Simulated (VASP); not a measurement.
# ZnWO4 (P2/c) in VASP: single point with r2SCAN

Aim: the single point of ZnWO4 with r2SCAN.

All numbers are computed with VASP 6.6.1; they aren't measurements. Logs are shortened: lines on timing, memory, paths and dates and some standing lists are left out, and cuts for length are marked.

### 1 The cell of the first run

The structure is monoclinic, space group P2/c (No. 13). The conventional cell has a = 4.736 Å, b = 5.799 Å, c = 4.978 Å, α = 90.00°, β = 90.56°, γ = 90.00°. Zn (site symmetry 2) has 6 O at 2.06 to 2.28 Å within 2.7 Å. W (site symmetry 2) has 6 O at 1.79 to 2.16 Å within 2.4 Å. O (site symmetry 1) has 2 W at 1.91 to 2.16 Å and 1 Zn at 2.06 Å and 1 O at 2.46 Å within 2.5 Å. O (site symmetry 1) has 1 W at 1.79 Å and 2 Zn at 2.10 to 2.28 Å within 2.4 Å.

### 2 Single point, r2SCAN

POSCAR reads:

```
ZnWO4
1.0
    4.7358926700      0.0000000000      0.0022503100
    0.0000000000      5.7990024200      0.0000000000
   -0.0510447700      0.0000000000      4.9780955600
Zn W O
2 2 8
Direct
    0.5000000000      0.6823447488      0.2500000000
    0.5000000000      0.3176552512      0.7500000000
    0.0000000000      0.1817160725      0.2500000000
    0.0000000000      0.8182839275      0.7500000000
    0.2134676792      0.1071030280      0.9377152445
    0.7865323208      0.1071030280      0.5622847555
    0.7865323208      0.8928969720      0.0622847555
    0.2134676792      0.8928969720      0.4377152445
    0.2548739582      0.3714262080      0.4013791997
    0.7451260418      0.3714262080      0.0986208003
    0.7451260418      0.6285737920      0.5986208003
    0.2548739582      0.6285737920      0.9013791997
```

INCAR.step1 reads:

```
SYSTEM = ZnWO4
PREC     = Accurate       ! precision mode
ENCUT    = 520            ! plane-wave cutoff, eV
ISMEAR   = -1             ! smearing method
SIGMA    = 0.02           ! smearing width, eV
LREAL    = .False.        ! projectors in reciprocal space
LASPH    = .True.         ! aspherical terms in the spheres
NELM     = 60             ! most SCF steps
NBANDS   = 62             ! bands
GGA      = PE             ! functional
ALGO     = Normal         ! electronic algorithm
EDIFF    = 1E-4           ! SCF threshold, eV
LWAVE    = .True.         ! write WAVECAR
LCHARG   = .False.        ! write CHGCAR
```

INCAR.step2 reads:

```
SYSTEM = ZnWO4
PREC     = Accurate       ! precision mode
ENCUT    = 520            ! plane-wave cutoff, eV
EDIFF    = 1E-6           ! SCF threshold, eV
ISMEAR   = -1             ! smearing method
SIGMA    = 0.02           ! smearing width, eV
LREAL    = .False.        ! projectors in reciprocal space
LASPH    = .True.         ! aspherical terms in the spheres
NELM     = 60             ! most SCF steps
ALGO     = Normal         ! electronic algorithm
ISIF     = 2              ! what is computed and relaxed
LWAVE    = .False.        ! write WAVECAR
LCHARG   = .True.         ! write CHGCAR
METAGGA  = R2SCAN         ! meta-GGA
LMIXTAU  = .True.       
LELF     = .True.         ! ELF
LVHAR    = .True.       
NBANDS   = 62             ! bands
ISTART   = 1
```

KPOINTS reads:

```
regular mesh
0
Gamma
  6 4 4
  0 0 0
```

Potentials or basis: VASP PAW PBE potentials, release 64 (Zn, W_sv, O).

Run with:

```
cat potpaw_PBE.64/Zn/POTCAR potpaw_PBE.64/W_sv/POTCAR potpaw_PBE.64/O/POTCAR > POTCAR
cp INCAR.step1 INCAR
mpirun -np 1 vasp_std > vasp.out
cp INCAR.step2 INCAR
mpirun -np 1 vasp_std > vasp.out
```

OUTCAR:

```text
SYSTEM = ZnWO4
   PREC = Accurate
   ENCUT = 520
   EDIFF = 1E-6
   ISMEAR = -1
   LREAL = .False.
   LASPH = .True.
   NELM = 60
   ISIF = 2
   METAGGA = R2SCAN
   ISTART = 1

 ion  position               nearest neighbor table
   1  0.500  0.682  0.250-   7 2.06   8 2.06  11 2.10  12 2.10   9 2.28  10 2.28
   2  0.500  0.318  0.750-   5 2.06   6 2.06   9 2.10  10 2.10  11 2.28  12 2.28
   3  0.000  0.182  0.250-   9 1.79  10 1.79   5 1.91   6 1.91   7 2.16   8 2.16   4 3.26   4 3.26

   4  0.000  0.818  0.750-  11 1.79  12 1.79   7 1.91   8 1.91   5 2.16   6 2.16   3 3.26   3 3.26

   5  0.213  0.107  0.938-   3 1.91   2 2.06   4 2.16
   6  0.787  0.107  0.562-   3 1.91   2 2.06   4 2.16
   7  0.787  0.893  0.062-   4 1.91   1 2.06   3 2.16
   8  0.213  0.893  0.438-   4 1.91   1 2.06   3 2.16
   9  0.255  0.371  0.401-   3 1.79   2 2.10   1 2.28
  10  0.745  0.371  0.099-   3 1.79   2 2.10   1 2.28
  11  0.745  0.629  0.599-   4 1.79   1 2.10   2 2.28
  12  0.255  0.629  0.901-   4 1.79   1 2.10   2 2.28

  LATTYP: Found a simple monoclinic cell.
 ALAT       =     4.7358932046
 B/A-ratio  =     1.2244791361
 C/A-ratio  =     1.0511971114
 COS(beta)  =    -0.0097781993

  Lattice vectors:

 A1 = (   4.7358926700,   0.0000000000,   0.0022503100)
 A2 = (   0.0000000000,   5.7990024200,   0.0000000000)
 A3 = (  -0.0510447700,   0.0000000000,   4.9780955600)

Analysis of symmetry for initial positions (statically):
=====================================================================
 Subroutine PRICEL returns:
 Original cell was already a primitive cell.

 Routine SETGRP: Setting up the symmetry group for a
 simple monoclinic supercell.

 Subroutine GETGRP returns: Found  4 space group operations
 (whereof  2 operations were pure point group operations)
 out of a pool of  4 trial point group operations.

The static configuration has the point symmetry S_2 .
 The point group associated with its full space group is C_2h.

Analysis of symmetry for dynamics (positions and initial velocities):
=====================================================================
 Subroutine PRICEL returns:
 Original cell was already a primitive cell.

 Routine SETGRP: Setting up the symmetry group for a
 simple monoclinic supercell.

 Subroutine GETGRP returns: Found  4 space group operations
 (whereof  2 operations were pure point group operations)
 out of a pool of  4 trial point group operations.

The dynamic configuration has the point symmetry S_2 .
 The point group associated with its full space group is C_2h.

 Subroutine INISYM returns: Found  4 space group operations
 (whereof  2 operations are pure point group operations),
 and found     1 'primitive' translations

----------------------------------------------------------------------------------------

                                     Primitive cell

  volume of cell :     136.7164

  direct lattice vectors                    reciprocal lattice vectors
     4.735892670  0.000000000  0.002250310     0.211152405  0.000000000  0.002165130
     0.000000000  5.799002420  0.000000000     0.000000000  0.172443453  0.000000000
    -0.051044770  0.000000000  4.978095560    -0.000095450  0.000000000  0.200879054

  length of vectors
     4.735893205  5.799002420  4.978357256     0.211163505  0.172443453  0.200879077

  position of ions in fractional coordinates (direct lattice)
     0.500000000  0.682344749  0.250000000
     0.500000000  0.317655251  0.750000000
     0.000000000  0.181716073  0.250000000
     0.000000000  0.818283927  0.750000000
     0.213467679  0.107103028  0.937715244
     0.786532321  0.107103028  0.562284756
     0.786532321  0.892896972  0.062284756
     0.213467679  0.892896972  0.437715244
     0.254873958  0.371426208  0.401379200
     0.745126042  0.371426208  0.098620800
     0.745126042  0.628573792  0.598620800
     0.254873958  0.628573792  0.901379200

  ion indices of the primitive-cell ions
   primitive index   ion index
                 1           1
                 2           2
                 3           3
                 4           4
                 5           5
                 6           6
                 7           7
                 8           8
                 9           9
                10          10
                11          11
                12          12

----------------------------------------------------------------------------------------

 KPOINTS: regular mesh

Automatic generation of k-mesh.
 Grid dimensions read from file:
 generate k-points for:    6    4    4

 Generating k-lattice:

  Cartesian coordinates                     Fractional coordinates (reciprocal lattice)
     0.035192068  0.000000000  0.000360855     0.166666667  0.000000000  0.000000000
     0.000000000  0.043110863  0.000000000     0.000000000  0.250000000  0.000000000
    -0.000023862  0.000000000  0.050219764    -0.000000000  0.000000000  0.250000000

  Length of vectors
     0.035193918  0.043110863  0.050219769

  Shift w.r.t. Gamma in fractional coordinates (k-lattice)
     0.000000000  0.000000000  0.000000000

 Subroutine IBZKPT returns following result:
 ===========================================

 Found     42 irreducible k-points:

 Following reciprocal coordinates:
            Coordinates               Weight
  0.000000  0.000000  0.000000      1.000000
  0.166667  0.000000  0.000000      2.000000
  0.333333  0.000000  0.000000      2.000000
  0.500000  0.000000  0.000000      1.000000
  0.000000  0.250000  0.000000      2.000000
  0.166667  0.250000  0.000000      4.000000
[... 16 lines left out ...]
 -0.333333  0.250000  0.250000      4.000000
 -0.166667  0.250000  0.250000      4.000000
 [... further k-points ...]
   k-points           NKPTS =     42   k-points in BZ     NKDIM =     42   number of bands    NBANDS=     62
   number of dos      NEDOS =    301   number of ions     NIONS =     12
   total plane-waves  NPLWV =  69120
   dimension x,y,z NGX =    36 NGY =   48 NGZ =   40
   dimension x,y,z NGXF=    72 NGYF=   96 NGZF=   80
   ions per type =               2   2   8
   NGX,Y,Z   is equivalent  to a cutoff of  12.64, 13.76, 13.36 a.u.
   NGXF,Y,Z  is equivalent  to a cutoff of  25.27, 27.52, 26.71 a.u.
 SYSTEM =  ZnWO4
   PREC   = accura    normal or accurate (medium, high low for compatibility)
   ISTART =      1    job   : 0-new  1-cont  2-samecut
   ICHARG =      0    charge: 1-file 2-atom 10-const
   ISPIN  =      1    spin polarized calculation?
   LNONCOLLINEAR =      F non collinear calculations
   LSORBIT =      F    spin-orbit coupling
   LASPH  =      T    aspherical Exc in radial PAW
   ENCUT  =  520.0 eV  38.22 Ry    6.18 a.u.   8.81 10.78  9.26*2*pi/ulx,y,z
   NELM   =     60;   NELMIN=  2; NELMDL=  0     # of ELM steps
   EDIFF  = 0.1E-05   stopping-criterion for ELM
   LREAL  =      F    real-space projection
   EDIFFG = 0.1E-04   stopping-criterion for IOM
   NSW    =      0    number of steps for IOM
   IBRION =     -1    ionic relax: 0-MD 1-quasi-New 2-CG
   NFREE  =      0    steps in history (QN), initial steepest desc. (CG)
   ISIF   =      2    stress and relaxation
   ISYM   =      2    0-nonsym 1-usesym 2-fastsym
   POTIM  = 0.5000    time-step for ionic-motion
   TEBEG  =    0.0;   TEEND  =   0.0 temperature during run
   PSTRESS=    0.0 pullay stress
   NELECT =     100.0000    total number of electrons
   NUPDOWN=      -1.0000    fix difference up-down
   EMIN   =  10.00;   EMAX   =-10.00  energy-range for DOS
   EFERMI =   0.00;   METHOD = LEGACY
   ISMEAR =    -1;   SIGMA  =   0.02  broadening in eV -4-tet -1-fermi 0-gaus
   EFERMI_NEDOS =   21; number of points for ismear=-14 and -15
   IALGO  =     38    algorithm
   IMIX   =      4    mixing-type and parameters
     AMIX     =   0.40;   BMIX     =  1.00
     AMIX_MAG =   1.60;   BMIX_MAG =  1.00
  volume/ion in A,a.u.               =      11.39        76.88
  Fermi-wavevector in a.u.,A,eV,Ry     =   1.475032  2.787406 29.602445  2.175718
  Thomas-Fermi vector in A             =   2.589730
   LORBIT       =      0    0 simple, 1 ext, 2 COOP (PROOUT), +10 PAW based schemes
   METAGGA = R2SCAN    functional components
   LHFCALC =     F    Hartree Fock is set to
   AEXX    =    0.0000 exact exchange contribution
   IVDW    =     0    specifies the selected vdW correction
   LEPSILON=     F    determine dielectric tensor
   LRPA    =     F    only Hartree local field effects (RPA)
 non-spin polarized calculation
  energy-cutoff  :      520.00
  volume of cell :      136.72
 maximum number of plane-waves:      3712
   NGX = 17   NGY = 21   NGZ = 19

 number of electron     100.0000028 magnetization

 Free energy of the ion-electron system (eV)
  ---------------------------------------------------
  ext. energy  EPLUGINS =         0.00000000
  ---------------------------------------------------
  free energy    TOTEN  =      -193.65955831 eV

  energy without entropy =     -193.65955831  energy(sigma->0) =     -193.65955831

 E-fermi :   2.5912     XC(G=0): -11.9381

 val. band max:        2.0550411015   @ k =   0.0000   0.2500   0.2500
 cond. band min:       5.3902684525   @ k =   0.0000   0.5000   0.0000
 fundamental gap:      3.3352273510
 Fermi energy:         2.5911722851

 k-point     1 :       0.0000    0.0000    0.0000
  band No.  band energies     occupation
      1     -74.1016      2.00000
      2     -74.0946      2.00000
      3     -37.7538      2.00000
      4     -37.7233      2.00000
      5     -37.7071      2.00000
      6     -37.6367      2.00000
[... 54 lines left out ...]
     61      10.8992      0.00000
     62      11.8200      0.00000

 k-point     2 :       0.1667    0.0000    0.0000
  band No.  band energies     occupation
      1     -74.1016      2.00000
      2     -74.0946      2.00000
      3     -37.7538      2.00000
      4     -37.7232      2.00000
      5     -37.7075      2.00000
      6     -37.6366      2.00000
[... 54 lines left out ...]
     61      11.1989      0.00000
     62      11.5694      0.00000

 k-point     3 :       0.3333    0.0000    0.0000
  band No.  band energies     occupation
      1     -74.1016      2.00000
      2     -74.0946      2.00000
      3     -37.7539      2.00000
      4     -37.7231      2.00000
      5     -37.7082      2.00000
      6     -37.6365      2.00000
[... 1354 lines left out ...]
     61      11.4209      0.00000
     62      11.7800      0.00000

 k-point    24 :      -0.1667    0.2500    0.2500
  band No.  band energies     occupation
      1     -74.1006      2.00000
      2     -74.0956      2.00000
      3     -37.7533      2.00000
      4     -37.7332      2.00000
      5     -37.6974      2.00000
      6     -37.6587      2.00000
[... 54 lines left out ...]
     61      11.2176      0.00000
     62      11.8611      0.00000

 [... further k-points ...]

------------------------ aborting loop because EDIFF is reached ----------------------------------------

  FORCE on cell =-STRESS in cart. coord.  units (eV):
  Direction    XX          YY          ZZ          XY          YZ          ZX
  --------------------------------------------------------------------------------------
  -------------------------------------------------------------------------------------
  Total       -2.5021064     -2.5418333     -3.2556760      0.0000000      0.0000000     -0.1989174
  in kB      -29.3221543    -29.7877136    -38.1532269      0.0000000      0.0000000     -2.3311104
  external PRESSURE =     -32.4210316 kB  Pullay stress =       0.0000000 kB

 VOLUME and BASIS-vectors are now :
 -----------------------------------------------------------------------------
  energy-cutoff  :      520.00
  volume of cell :      136.72
      direct lattice vectors                 reciprocal lattice vectors
     4.735892670  0.000000000  0.002250310     0.211152405  0.000000000  0.002165130
     0.000000000  5.799002420  0.000000000     0.000000000  0.172443453  0.000000000
    -0.051044770  0.000000000  4.978095560    -0.000095450  0.000000000  0.200879054

 POSITION                                       TOTAL-FORCE (eV/Angst)
 -----------------------------------------------------------------------------------
      2.35519      3.95692      1.24565         0.000000     -0.022001      0.000000
      2.32966      1.84208      3.73470         0.000000      0.022001      0.000000
     -0.01276      1.05377      1.24452         0.000000     -0.385448      0.000000
     -0.03828      4.74523      3.73357         0.000000      0.385448      0.000000
      0.96309      0.62109      4.66852         0.161509     -0.008919     -0.186819
      3.69623      0.62109      2.80088        -0.161509     -0.008919      0.186819
      3.72175      5.17791      0.31183        -0.161509      0.008919      0.186819
      0.98862      5.17791      2.17947         0.161509      0.008919     -0.186819
      1.18657      2.15390      1.99868         0.297112      0.290066      0.180866
      3.52380      2.15390      0.49262        -0.297112      0.290066     -0.180866
      3.49828      3.64510      2.98167        -0.297112     -0.290066     -0.180866
      1.16105      3.64510      4.48773         0.297112     -0.290066      0.180866
 -----------------------------------------------------------------------------------
    total drift:                               -0.000000      0.000000     -0.000000

  FREE ENERGIE OF THE ION-ELECTRON SYSTEM (eV)
  ---------------------------------------------------
  free  energy   TOTEN  =      -193.6595583121 eV

  energy  without entropy=     -193.6595583121  energy(sigma->0) =     -193.65955831
```

It took 14 min on 1 thread of AMD EPYC 9R45 (Zen 5), shared host; peak memory 0.44 GiB.

Results:

```yaml
Free_energy: -193.6596 eV
Pressure: -3.2 GPa
Largest_force: 0.453 eV/Å
Band_gap_on_the_k_mesh: 3.34 eV (least direct gap 3.35 eV)
```

Forces in eV/Å, atoms in the order of the input:
```
Zn   0.000 -0.022  0.000
Zn   0.000  0.022  0.000
W    0.000 -0.385  0.000
W    0.000  0.385  0.000
O    0.162 -0.009 -0.187
O   -0.162 -0.009  0.187
O   -0.162  0.009  0.187
O    0.162  0.009 -0.187
O    0.297  0.290  0.181
O   -0.297  0.290 -0.181
O   -0.297 -0.290 -0.181
O    0.297 -0.290  0.181
```

Caveat: the cell stands under tension; the PAW data sets were made with another functional, which shifts forces and pressure a little; spin-orbit coupling is left out, which moves the levels of the heavy elements. A k mesh can miss the band edges.
